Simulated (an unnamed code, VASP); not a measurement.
# TiNF in two plane-wave programs, part 2 of 3

One calculation is typed for both programs; each brings its own data sets and cutoff. How far apart do they land?  The structure shown is the end of the VASP relaxation below.

VASP 6.6.1 and the unnamed code.

So far: Set-up; VASP: relaxation, PBEsol.

## Step 3: unnamed code: single point, PBEsol

Level of this step: the unnamed code beside VASP: Kohn-Sham DFT, plane waves, PBEsol (unnamed code).

The unnamed code runs on its default PAW (the set named soft_2) files.

The same cell, functional, mesh and smearing now go to the unnamed code, which takes its cutoff from its data sets.

input.yaml reads:

```yaml
crystal:
  lattice:
    - [3.062004, 0.0, 0.0]
    - [0.0, 3.964387, 0.0]
    - [0.0, 0.0, 27.20569916]
  atoms:
    - { symbol: F, position: [0.5, 0.5, 0.72253869] }
    - { symbol: F, position: [0.0, 0.0, 0.56667647] }
    - { symbol: F, position: [0.5, 0.5, 0.43332353] }
    - { symbol: F, position: [0.0, 0.0, 0.27746131] }
    - { symbol: Ti, position: [0.0, 0.5, 0.67414817] }
    - { symbol: Ti, position: [0.5, 0.0, 0.61506569] }
    - { symbol: Ti, position: [0.0, 0.5, 0.38493431] }
    - { symbol: Ti, position: [0.5, 0.0, 0.32585183] }
    - { symbol: "N", position: [0.0, 0.0, 0.66304505] }
    - { symbol: "N", position: [0.5, 0.5, 0.62617758] }
    - { symbol: "N", position: [0.0, 0.0, 0.37382242] }
    - { symbol: "N", position: [0.5, 0.5, 0.33695495] }
hamiltonian:
  xc: pbesol
  pseudopotentials: { kind: paw }
kpoints:
  mp_grid: { grid: [8, 6, 1] }
scf:
  occupations: { method: gaussian, width: 0.05 }
  n_extra_bands: 7
efield:
  axis: 3
  dipole_correction: true
  ramp_width: 0.04
output:
  forces: true
  eigenvalues: true
  write_density: true
  write_potential: true
  elf: true
  volumetric_format: npy
```

On the command line:

```console
> dft run input.yaml --threads 4 --pin off --max-ram 9216MiB --backend cpu --events-out ev --progress --plain --runs-dir out
```

Numbers of over 12 decimals in the logs are rounded to 6 here.

The program printed:

```text
scf.n_extra_bands = 7 over 48 filled bands (N_el = 96.0): the run solves 55 bands
Engine: dft, aarch64-unknown-linux-gnu
Pseudopotentials: kind: paw
Pseudopotential: F, paw, valence charge 7, recommended cutoff 420 eV (normal), F.paw
Pseudopotential: Ti, paw, valence charge 12, recommended cutoff 420 eV (normal), Ti.paw
Pseudopotential: N, paw, valence charge 5, recommended cutoff 420 eV (normal), N.paw
Functional definition: PBEsol
  exchange = pbesol_x
  correlation = pbesol_c
Crystal: 12 atoms, lattice volume = 330.249 Å³
Basis set: ecut = 420 eV, 6493 PW (Γ), exchange–correlation on 48×54×384 points (8 copies of the dense FFT grid, shifted against one another)
Bands: 55, of which v1, the nominal top of the filled ones, is band 48 counted from 1 (47 counted from 0)
Symmetry: 4 space group operations
k-points: 20 of 48
Non-local potential: F, projectors of the file, l = 0: 2, l = 1: 2, l = 2: 1
Non-local potential: Ti, projectors of the file, l = 0: 3, l = 1: 2, l = 2: 3, l = 3: 1
Non-local potential: N, projectors of the file, l = 0: 2, l = 1: 2, l = 2: 1
PAW form: soft (Blöchl's): semilocal exchange-correlation on the pseudo side does not see the compensation charge
PAW frozen core: F, regenerated for the run's functional, and the local potential with it (the file was generated under x = pbe(κ = 0.804, μ = 0.219515), c = pbe(β = 0.066725))
PAW frozen core: Ti, regenerated for the run's functional, and the local potential with it (the file was generated under x = pbe(κ = 0.804, μ = 0.219515), c = pbe(β = 0.066725))
PAW frozen core: N, regenerated for the run's functional, and the local potential with it (the file was generated under x = pbe(κ = 0.804, μ = 0.219515), c = pbe(β = 0.066725))
PAW one-centre angular grid: F, 110 points (default); XC on 64 Gauss nodes
PAW one-centre angular grid: Ti, 590 points (default); XC on 64 Gauss nodes
PAW one-centre angular grid: N, 110 points (default); XC on 64 Gauss nodes
Initial density: superposition of atomic densities (neutral atoms: chi_scale 0, normalization atom), corrected by the library's trained network
Initial wavefunctions: pseudopotential atomic-orbital guess
Functional: x = pbesol(κ = 0.804, μ = 0.123457), c = pbesol(β = 0.046)
SCF iter   1: F=—  HF=-14627.546139 eV  |F-HF|=—  |Δ(HF+E_count)|=         —  Δρ=8.48e-3  dr2=1.59e-1  ethr=1.77e-3  p=0.000 e·Å  D=6.46e-14 V/Å  ΔV_dip=-0.00 eV  dr2_dipole=1.87e-8  V_vac-E_F(+/−)=5.72/5.71 eV  ⟨swp⟩=6.0  Hψ=4751  notcnv=0
efield: sawtooth ramp at fractional position 0.9800 (placed from the atoms, in the widest stretch of the axis that holds none; the zero of the levels goes with the place), width 0.0400; the density the first Hamiltonian is built on has a dipole p = 0.000 e·Å; the dipole correction subtracts the counter field D = 6.46e-14 V/Å, which shifts the + side's vacuum level by -0.00 eV against the − side's; the planar-averaged density in the ramp window peaks in size at 3.2e-5 e/Å³
preconditioner: auto → Resta (q_TF=auto, 2.221 Å⁻¹)  ε∞=4.0  [insulator: Δε(μ)=0.623 eV  Ē_g=9.367 eV  σ=0.050 eV  W_gap=1.00  n_scr=58 (ndim 8)  ℏωp=16.3 eV  f_vac=0.584  D(μ)=0.00/eV (n_scr^D=0)  ε∞_Penn≈4.0  vacuum switching on, ρ_ref=6.4e-3 e/Å³]
SCF iter   2: F=—  HF=-14627.510585 eV  |F-HF|=—  |Δ(HF+E_count)|=   3.56e-2  Δρ=3.76e-3  dr2=4.01e-2  ethr=1.66e-4  p=0.000 e·Å  D=1.90e-5 V/Å  ΔV_dip=-0.00 eV  dr2_dipole=1.06e-8  V_vac-E_F(+/−)=5.88/5.88 eV  ⟨swp⟩=2.5  Hψ=2058  notcnv=0  defer=45
SCF iter   3: F=—  HF=-14627.504721 eV  |F-HF|=—  |Δ(HF+E_count)|=   5.86e-3  Δρ=1.63e-3  dr2=8.78e-3  ethr=4.18e-5  p=-0.000 e·Å  D=-1.34e-7 V/Å  ΔV_dip=0.00 eV  dr2_dipole=3.08e-9  V_vac-E_F(+/−)=5.96/5.96 eV  ⟨swp⟩=3.0  Hψ=2305  notcnv=0  defer=45
SCF iter   4: F=—  HF=-14627.504404 eV  |F-HF|=—  |Δ(HF+E_count)|=   3.16e-4  Δρ=9.39e-4  dr2=2.55e-3  ethr=9.15e-6  p=-0.000 e·Å  D=-1.52e-6 V/Å  ΔV_dip=0.00 eV  dr2_dipole=1.20e-11  V_vac-E_F(+/−)=6.03/6.03 eV  ⟨swp⟩=2.2  Hψ=1620  notcnv=0  defer=45
SCF iter   5: F=—  HF=-14627.504293 eV  |F-HF|=—  |Δ(HF+E_count)|=   1.12e-4  Δρ=2.69e-4  dr2=2.61e-4  ethr=2.66e-6  p=-0.000 e·Å  D=-4.21e-6 V/Å  ΔV_dip=0.00 eV  dr2_dipole=1.28e-10  V_vac-E_F(+/−)=6.07/6.07 eV  ⟨swp⟩=2.0  Hψ=1581  notcnv=0  defer=45
SCF iter   6: F=—  HF=-14627.504366 eV  |F-HF|=—  |Δ(HF+E_count)|=   7.35e-5  Δρ=6.80e-5  dr2=1.98e-5  ethr=2.72e-7  p=-0.000 e·Å  D=-2.95e-6 V/Å  ΔV_dip=0.00 eV  dr2_dipole=1.79e-10  V_vac-E_F(+/−)=6.10/6.10 eV  ⟨swp⟩=2.0  Hψ=1667  notcnv=0  defer=45
SCF iter   7: F=—  HF=-14627.504686 eV  |F-HF|=—  |Δ(HF+E_count)|=   3.20e-4  Δρ=5.90e-5  dr2=3.06e-5  ethr=2.07e-8  p=0.000 e·Å  D=1.82e-6 V/Å  ΔV_dip=-0.00 eV  dr2_dipole=1.32e-9  V_vac-E_F(+/−)=6.11/6.11 eV  ⟨swp⟩=2.2  Hψ=2019  notcnv=0  defer=45
SCF iter   8: F=—  HF=-14627.504684 eV  |F-HF|=—  |Δ(HF+E_count)|=   2.66e-6  Δρ=1.55e-5  dr2=9.81e-7  ethr=2.07e-8  p=-0.000 e·Å  D=-8.45e-7 V/Å  ΔV_dip=0.00 eV  dr2_dipole=7.23e-12  V_vac-E_F(+/−)=6.11/6.11 eV  ⟨swp⟩=2.0  Hψ=1456  notcnv=0  defer=45
SCF iter   9: F=—  HF=-14627.504684 eV  |F-HF|=—  |Δ(HF+E_count)|=   1.58e-7  Δρ=6.16e-6  dr2=1.67e-7  ethr=1.02e-9  p=-0.000 e·Å  D=-7.88e-7 V/Å  ΔV_dip=0.00 eV  dr2_dipole=3.51e-12  V_vac-E_F(+/−)=6.11/6.11 eV  ⟨swp⟩=2.8  Hψ=1740  notcnv=0  defer=45
SCF iter  10: F=-14627.504684 eV  HF=-14627.504684 eV  |F-HF|=4.29e-8  |Δ(HF+E_count)|=   1.34e-8  Δρ=3.97e-6  dr2=6.21e-8  ethr=1.04e-10  p=-0.000 e·Å  D=-3.63e-7 V/Å  ΔV_dip=0.00 eV  dr2_dipole=6.61e-13  V_vac-E_F(+/−)=6.11/6.11 eV  ⟨swp⟩=17.2  Hψ=9206  notcnv=0
SCF 1 converged in 10 iterations: F = -14627.504684 eV  dr2 = 6.21e-8
  greatest PAW one-centre occupation: 0.999 electrons in one spin orbital (limit 2), on the Ti atom at site 7 (counted from 0), in its partial waves of l = 0
WARN: The output density's exchange-correlation potential varies sharply where the density is thin. Do not read a vacuum level from v_tot or v_xc, or from such a field of the output density. On a cell that repeats whose density bears no net charge and no dipole along the vacuum's axis use v_es (v_loc + v_h of the components); under efield.dipole_correction with no amplitude use v_es + v_field, which holds any externa [...]
SCF converged after 10 iterations
Free energy (F): -14627.504684 eV
Harris-Foulkes:  -14627.504684 eV  (|F-HF|=4.29e-8)
Internal energy: -14627.504684 eV  (E = F + TS)
E sigma→0 (E₀):  -14627.504684 eV
Fermi energy:    0.194403 eV
Dipole field:    D = 0.000000 V/Å  (p = 0.000001 e·Å, saw-weighted, corrected)
Work function:   Φ+ = 6.1114 eV   Φ− = 6.1114 eV
Levels:          The Fermi level and band energies are counted from a zero that moves with the ramp; work functions are not
--- Per-component energies (eV) ---
  E_band       = -1771.910083
  E_kinetic    = 2430.451164
  E_local      = -81881.500314  (includes V_loc(G=0)·N_el)
  E_nonlocal   = 497.681733
  E_hartree    = 39693.153863
  E_xc         = -941.660947
  E_vxc        = -1198.523540  (∫ρ·V_xc dr)
  E_paw        = -5344.243211  (= ΣΔE_a)
  E_vpaw       = -1006.348299  (= ΣTr[D̂ρ^β])
  E_aug_tail   = 0.009104  (compensation charges beyond the density's cutoff)
  E_efield     = 0.000000  (sawtooth field / dipole correction)
  E_vefield    = 0.000000  (∫n·V_field dr)
  E_ewald      = 30917.764222
  E_core_change = 0.839703  (= ΣΔE_core)
  E_smearing   = -0.000000  (= −TS)
  E_closure    = 0.000000  (closes the sum)
  Σ components = -14627.504684   (vs F -14627.504684, Δ=0.00e0)
--- Forces (eV/Å), atoms counted from 1 ---
  atom   1  F      0.00000000     0.00000000    -0.07066030
  atom   2  F      0.00000000     0.00000000     0.06536274
  atom   3  F      0.00000000     0.00000000    -0.06536359
  atom   4  F      0.00000000     0.00000000     0.07066119
  atom   5  Ti     0.00000000     0.00000000    -0.23512099
  atom   6  Ti     0.00000000     0.00000000     0.23851596
  atom   7  Ti     0.00000000     0.00000000    -0.23851317
  atom   8  Ti     0.00000000     0.00000000     0.23512732
  atom   9  N      0.00000000     0.00000000    -0.25096866
  atom  10  N      0.00000000     0.00000000     0.24738268
  atom  11  N      0.00000000     0.00000000    -0.24739116
  atom  12  N      0.00000000     0.00000000     0.25096388
  max |Σ_I F_I| component: 4.11e-6 eV/Å
--- Band table (eV; the first three rows and the last of 20) ---
  k-point 0: bands = [... 44 lower, -1.3355, -1.3350, -0.1438, -0.1438, 0.5326, 0.5326, 1.3766, 1.3771, ... 3 higher]
  k-point 1: bands = [... 44 lower, -1.7835, -1.7833, -1.3222, -1.3222, 1.0526, 1.0527, 1.3302, 1.3330, ... 3 higher]
  k-point 2: bands = [... 44 lower, -2.4105, -2.4037, -2.2635, -2.2587, 1.0359, 1.0372, 1.3045, 1.3053, ... 3 higher]
  k-point 19: bands = [... 44 lower, -2.8650, -2.8650, -2.8636, -2.8636, 1.9169, 1.9169, 1.9187, 1.9187, ... 3 higher]
```

It took 12 s on 4 threads of Arm Neoverse V2, shared host; peak memory 0.86 GiB.

Reading the cycles: dr2 is the Hartree energy of the density residual (eV), the measure of convergence; HF is the Harris–Foulkes estimate of the energy, which meets the free energy F at convergence.

## Step 4: Side by side

Known differences besides the PAW data sets themselves: the data sets hold 96 valence electrons in the unnamed code (default PAW (the set named soft_2) files) and 64 in VASP; the cutoff is 420 eV in the unnamed code and 400 eV in VASP (PREC = Normal); the unnamed code makes its cores anew for this functional, VASP keeps those of its PBE data sets; VASP leaves aspherical gradient terms in its spheres out (LASPH is not set), the unnamed code keeps them. Total energies have different zeros and are not compared.

Both answers:

```csv
quantity,unnamed code,VASP,difference
gap on the k mesh (eV),0.676,0.539,+0.137
```

At this near-relaxed geometry the largest component of a force difference is 260 meV/Å.

## Step 5: What moves the difference

The difference is large enough to ask for its cause, so further runs change the set-up of one program at a time, as the table lists.

```csv
run,r.m.s. force difference (meV/Å)
as above,119
"cores kept as stored, as VASP does, whose cores stay as stored",117
norm-conserving potentials (cutoff 1143 eV),119
```

Wall times of the further runs, in the table's order: the unnamed code 11 s and the unnamed code 58 s, on 4 threads of Arm Neoverse V2, shared host.

## Step 6: VASP: band structure, PBEsol

Levels along a path test the potential and the projectors away from the mesh points.

INCAR reads:

```
SYSTEM = TiNF
PREC = Normal
ENCUT = 400
EDIFF = 1E-06
NELM = 120
ISMEAR = 0
SIGMA = 0.05
LREAL = .FALSE.
ALGO = Fast
GGA = PS
NBANDS = 60
LORBIT = 11
LWAVE = .FALSE.
LCHARG = .TRUE.
IDIPOL = 3
LDIPOL = .TRUE.
DIPOL = 0.5 0.5 0.5
LVHAR = .TRUE.
LVACPOTAV = .TRUE.
LELF = .TRUE.
NEDOS = 1500
```

POSCAR reads:

```
TiNF
1.0
    3.0620040000      0.0000000000      0.0000000000
    0.0000000000      3.9643870000      0.0000000000
    0.0000000000      0.0000000000     27.2056991612
F Ti N
4 4 4
Direct
    0.5000000000      0.5000000000      0.7225386906
    0.0000000000      0.0000000000      0.5666764722
    0.5000000000      0.5000000000      0.4333235278
    0.0000000000      0.0000000000      0.2774613094
    0.0000000000      0.5000000000      0.6741481662
    0.5000000000      0.0000000000      0.6150656857
    0.0000000000      0.5000000000      0.3849343143
    0.5000000000      0.0000000000      0.3258518338
    0.0000000000      0.0000000000      0.6630450516
    0.5000000000      0.5000000000      0.6261775761
    0.0000000000      0.0000000000      0.3738224239
    0.5000000000      0.5000000000      0.3369549484
```

KPOINTS reads:

```
Automatic mesh
0
Gamma
8 6 1
0 0 0
```

KPOINTS_OPT reads:

```
Line mode
14
Line-mode
Reciprocal
  0.00000000   0.00000000   0.00000000 GAMMA
  0.50000000   0.00000000   0.00000000 X

  0.50000000   0.00000000   0.00000000 X
  0.50000000   0.50000000   0.00000000 S

  0.50000000   0.50000000   0.00000000 S
  0.00000000   0.50000000   0.00000000 Y

  0.00000000   0.50000000   0.00000000 Y
  0.00000000   0.00000000   0.00000000 GAMMA

  0.00000000   0.00000000   0.00000000 GAMMA
  0.50000000   0.50000000   0.00000000 S
```

Potentials, in the order of the species: F, Ti and N (PBE family, release 64).

On the command line:

```console
> mpirun -np 4 vasp_std
```

The program printed:

```text
[banner, memory and clock lines left out]
running    4 mpi-ranks, on    1 nodes
[...]
[... a notice as in an earlier step ...]

 LDA part: xc-table for (Slater+PW92), standard interpolation
 POSCAR, INCAR and KPOINTS ok, starting setup
[...]
entering main loop
       N       E                     dE             d eps       ncg     rms          rms(c)
DAV:   1     0.636199157187E+03    0.63620E+03   -0.21240E+04  2400   0.741E+02
DAV:   2     0.143858254585E+02   -0.62181E+03   -0.54938E+03  2696   0.220E+02
DAV:   3    -0.127949726871E+03   -0.14234E+03   -0.13865E+03  2684   0.125E+02
DAV:   4    -0.132295766387E+03   -0.43460E+01   -0.43322E+01  2736   0.262E+01
[...]
RMM:  24    -0.101702560633E+03   -0.10521E-04   -0.38397E-07  1964   0.183E-03    0.836E-04
RMM:  25    -0.101702562813E+03   -0.21795E-05   -0.53804E-08  1637   0.837E-04    0.883E-04
RMM:  26    -0.101702563643E+03   -0.83014E-06   -0.84022E-09  1221   0.581E-04
|                                                                             |
[...]
1 F= -.10170256E+03 E0= -.10170256E+03  d E =-.151173E-11
 Start KPOINTS_OPT (optional k-point list driver)
k-point batch [1-20\70]
       N       E                     dE             ncg
DAV:   1    -0.130272859242E+04   -0.25852E+05     2400
DAV:   2    -0.114222787237E+05   -0.10120E+05     2808
DAV:   3    -0.133998603008E+05   -0.19776E+04     2536
DAV:   4    -0.134559541176E+05   -0.56094E+02     2608
DAV:   5    -0.134568133164E+05   -0.85920E+00     2664
DAV:   6    -0.134568329314E+05   -0.19615E-01     2664
DAV:   7    -0.134568335048E+05   -0.57337E-03     2760
DAV:   8    -0.134568335250E+05   -0.20150E-04     2588
DAV:   9    -0.134568335257E+05   -0.78350E-06     1660
[...]
k-point batch [61-70\70]
       N       E                     dE             ncg
DAV:   1     0.180477698484E+03   -0.16598E+05     1200
DAV:   2    -0.487344210617E+04   -0.50539E+04     1404
DAV:   3    -0.583423608263E+04   -0.96079E+03     1316
DAV:   4    -0.586102389639E+04   -0.26788E+02     1312
DAV:   5    -0.586138203904E+04   -0.35814E+00     1380
DAV:   6    -0.586138878026E+04   -0.67412E-02     1328
DAV:   7    -0.586138893704E+04   -0.15678E-03     1384
DAV:   8    -0.586138894123E+04   -0.41869E-05     1224
DAV:   9    -0.586138894137E+04   -0.13488E-06      848
```

(Continued in part 3 of 3.)

[Lines on the potential files, build, host, timing and source positions are cut from VASP's logs without a mark.]

[Logs are printed without paths, hosts, clocks, repeated set-up lines and the standing remarks that a program may print on its own settings, such as how far it seeks lower states.]

[Hosts, paths, dates, database ids (printed as entryN), source tags and the programs' standing remarks are cut or masked in the printed files.]
